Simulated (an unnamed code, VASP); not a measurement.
# AlN in two plane-wave programs, part 2 of 2

One calculation is typed for both programs; each brings its own data sets. How far apart do they land? The structure shown is the end of the unnamed-code relaxation below.

VASP 6.6.1 and the unnamed code.

So far. Step 3 (VASP: single point, LDA, pair 1): The run ends at a pressure of -2.79 GPa, with forces up to 1.3e-4 eV/Å.

### 4. Side by side

Known differences besides the potentials themselves: fixed occupations in the unnamed code, narrow Gaussian smearing in VASP; the cutoff is 420 eV in the unnamed code and 600 eV in VASP; VASP's log shows a relativistic correction to its local exchange, the unnamed code's none; the unnamed code's pressure holds a Pulay correction, VASP's none. Total energies have different zeros and are not compared.

The two programs side by side:

| quantity | unnamed code | VASP | difference |
| --- | --- | --- | --- |
| pressure (GPa) | -3.04 | -2.79 | -0.25 |
| gap on the k mesh (eV) | 4.290 | 4.300 | -0.010 |

A gap on the mesh is an upper bound, since the band edges may lie between its points.

### 5. The unnamed code: relaxation, LDA

This run makes the geometry at which the two programs are then compared. The cell compared in this pair holds 42.07 Å³, against 41.46 Å³ for the pair before.

The structure compared here is the end of the unnamed-code relaxation.

Contents of input.yaml:

```yaml
crystal:
  lattice:
    - [3.1193403177, 0.0, 0.0]
    - [-1.5596701589, 2.7014279582, 0.0]
    - [0.0, 0.0, 4.9922611814]
  atoms:
    - { symbol: Al, position: [0.3333333333, 0.6666666667, -0.0009915986] }
    - { symbol: Al, position: [0.6666666667, 0.3333333333, 0.4990084014] }
    - { symbol: "N", position: [0.3333333333, 0.6666666667, 0.3809915986] }
    - { symbol: "N", position: [0.6666666667, 0.3333333333, 0.8809915986] }
kpoints:
  mp_grid: { grid: [9, 9, 6] }
hamiltonian:
  xc: lda
scf:
  occupations: { method: fixed }
output:
  forces: true
  stress: true
  eigenvalues: true
relax:
  adjacent_minimum: "off"
  f_tol: 0.001
  max_steps: 60
  cell: { stress_tol: 0.01, fix: [volume] }
```

Command:

```
$ dft run input.yaml --threads 4 --pin off --max-ram 8192MiB --backend cpu --events-out ev --progress --plain --runs-dir out
```

Numbers of over 12 decimals in the logs are rounded to 6 here.

The log of the run:

```text
[...]
Crystal: 4 atoms, lattice volume = 42.068 Å³
Basis set: ecut = 420 eV, 833 PW (Γ)
Bands: 12, of which v1, the nominal top of the filled ones, is band 8 counted from 1 (7 counted from 0)
Symmetry: 12 space group operations
[...]
k-points: 48 of 486 (time reversal used)
[...]
--- Relaxed structure (4 steps of the walk, 4 accepted, 1 SCFs on fresh bases) ---
[...]
cell:  # Å, volume = 42.0682 Å³
    - [3.117406, 2.884957243419642e-11, 0]
    - [-1.558703, 2.699753, 0]
    - [0, 0, 4.998458]
  atoms:
    - { symbol: Al, position: [0.333333, 0.666667, -0.000727935] }
    - { symbol: Al, position: [0.666667, 0.333333, 0.499272] }
    - { symbol: N, position: [0.333333, 0.666667, 0.380728] }
    - { symbol: N, position: [0.666667, 0.333333, 0.880728] }
[key lines of the parts left out:]
SCF converged after 4 iterations
Free energy (F): -1779.691194 eV
Fermi energy:    6.771037 eV
P = ⅓ Tr σ = -5.8673 GPa (-58.673 kbar)
```

The job ended after 2.8 s (4 threads of Arm Neoverse V2, shared host; peak memory 0.33 GiB).

### 6. VASP: single point, LDA, pair 2

The same cell, functional (in two slightly different forms) and mesh now go to VASP, with its own data sets.

Contents of INCAR:

```
SYSTEM = AlN
PREC = Accurate
ENCUT = 600
EDIFF = 1E-06
NELM = 120
ISMEAR = 0
SIGMA = 0.01
LREAL = .FALSE.
ALGO = Normal
GGA = PW92
NBANDS = 14
LORBIT = 11
LWAVE = .FALSE.
LCHARG = .FALSE.
ISIF = 2
LASPH = .TRUE.
GGA_COMPAT = .FALSE.
EFERMI = MIDGAP
```

Contents of POSCAR:

```
AlN
1.0
    3.1174060968      0.0000000000      0.0000000000
   -1.5587030484      2.6997528737      0.0000000000
    0.0000000000      0.0000000000      4.9984580845
Al N
2 2
Direct
    0.3333333334      0.6666666668      0.9992720648
    0.6666666668      0.3333333334      0.4992720648
    0.3333333334      0.6666666668      0.3807279352
    0.6666666668      0.3333333334      0.8807279352
```

Contents of KPOINTS:

```
Automatic mesh
0
Gamma
9 9 6
0 0 0
```

PAW data sets: Al and N (LDA family, release 64).

Command:

```
$ mpirun -np 1 vasp_std
```

The log of the run:

```text
[banner, memory and clock lines left out]
running    1 mpi-ranks, on    1 nodes
[...]
[... a notice as in an earlier step ...]

 LDA part: xc-table for (Slater(with rela. corr.)+PW92), standard interpolation
 POSCAR, INCAR and KPOINTS ok, starting setup
[...]
entering main loop
       N       E                     dE             d eps       ncg     rms          rms(c)
DAV:   1     0.482952636952E+02    0.48295E+02   -0.81612E+03  1344   0.115E+03
DAV:   2    -0.338983252062E+02   -0.82194E+02   -0.74935E+02  1848   0.203E+02
DAV:   3    -0.378610473649E+02   -0.39627E+01   -0.39472E+01  1866   0.461E+01
DAV:   4    -0.378857287711E+02   -0.24681E-01   -0.24680E-01  1464   0.443E+00
[...]
DAV:  10    -0.328432525761E+02   -0.17133E-03   -0.76730E-04  1506   0.199E-01    0.105E-01
DAV:  11    -0.328432019690E+02    0.50607E-04   -0.10343E-04  1674   0.813E-02    0.207E-02
DAV:  12    -0.328432014140E+02    0.55504E-06   -0.20951E-06  1506   0.122E-02
   1 F= -.32843201E+02 E0= -.32843201E+02  d E =0.000000E+00
```

Hardware: 1 MPI rank of Intel Xeon Platinum 8375C at 2.90GHz (Ice Lake), shared host.

From OUTCAR (step 6):

```text
  Total       -1.4842364     -1.4842364     -1.4835055      0.0000000      0.0000000      0.0000000
  in kB      -56.5275576    -56.5275576    -56.4997199      0.0000000      0.0000000      0.0000000
  external PRESSURE =     -56.5182783 kB  Pullay stress =       0.0000000 kB

 POSITION                                       TOTAL-FORCE (eV/Angst)
 -----------------------------------------------------------------------------------
      0.00000      1.79984      4.99482        -0.000000      0.000000      0.000242
      1.55870      0.89992      2.49559         0.000000     -0.000000      0.000242
      0.00000      1.79984      1.90305        -0.000000      0.000000     -0.000242
      1.55870      0.89992      4.40228         0.000000     -0.000000     -0.000242
 -----------------------------------------------------------------------------------
    total drift:                               -0.000000     -0.000000      0.000617

  FREE ENERGIE OF THE ION-ELECTRON SYSTEM (eV)
  ---------------------------------------------------
  free  energy   TOTEN  =       -32.8432014140 eV

  energy  without entropy=      -32.8432014140  energy(sigma->0) =      -32.84320141

[... 1 part as in an earlier step ...]

[... 2 further parts left out ...]
[key lines of the parts left out:]
E-fermi :   7.9017
```

The run ends at a pressure of -5.65 GPa, with forces up to 2.4e-4 eV/Å.

### 7. Side by side

Compared:

| quantity | unnamed code | VASP | difference |
| --- | --- | --- | --- |
| pressure (GPa) | -5.87 | -5.65 | -0.22 |
| gap on the k mesh (eV) | 4.167 | 4.176 | -0.009 |

A gap on the mesh is an upper bound, since the band edges may lie between its points.

### 8. What came out

```json
{
  "difference in gap on the k mesh (single point, LDA, pair 1)": "-0.010 eV",
  "difference in gap on the k mesh (single point, LDA, pair 2)": "-0.0092 eV"
}
```

The difference in gap on the k mesh is -0.010 eV (single point, LDA, pair 1), within the 0.08 eV picked in this series as the mark of a large difference. 2 further pairs of this series are not shown here. How closely two codes agree says nothing of how well the functional describes the real material.

[Lines on the potential files, build, host, timing and source positions are cut from VASP's logs without a mark.]

[Logs are printed without paths, hosts, clocks, repeated set-up lines and the standing remarks that a program may print on its own settings, such as how far it seeks lower states.]

[Hosts, paths, dates, database ids (printed as entryN), source tags and the programs' standing remarks are cut or masked in the printed files.]

[VASP runs that did not converge can be left out without a line of their own.]
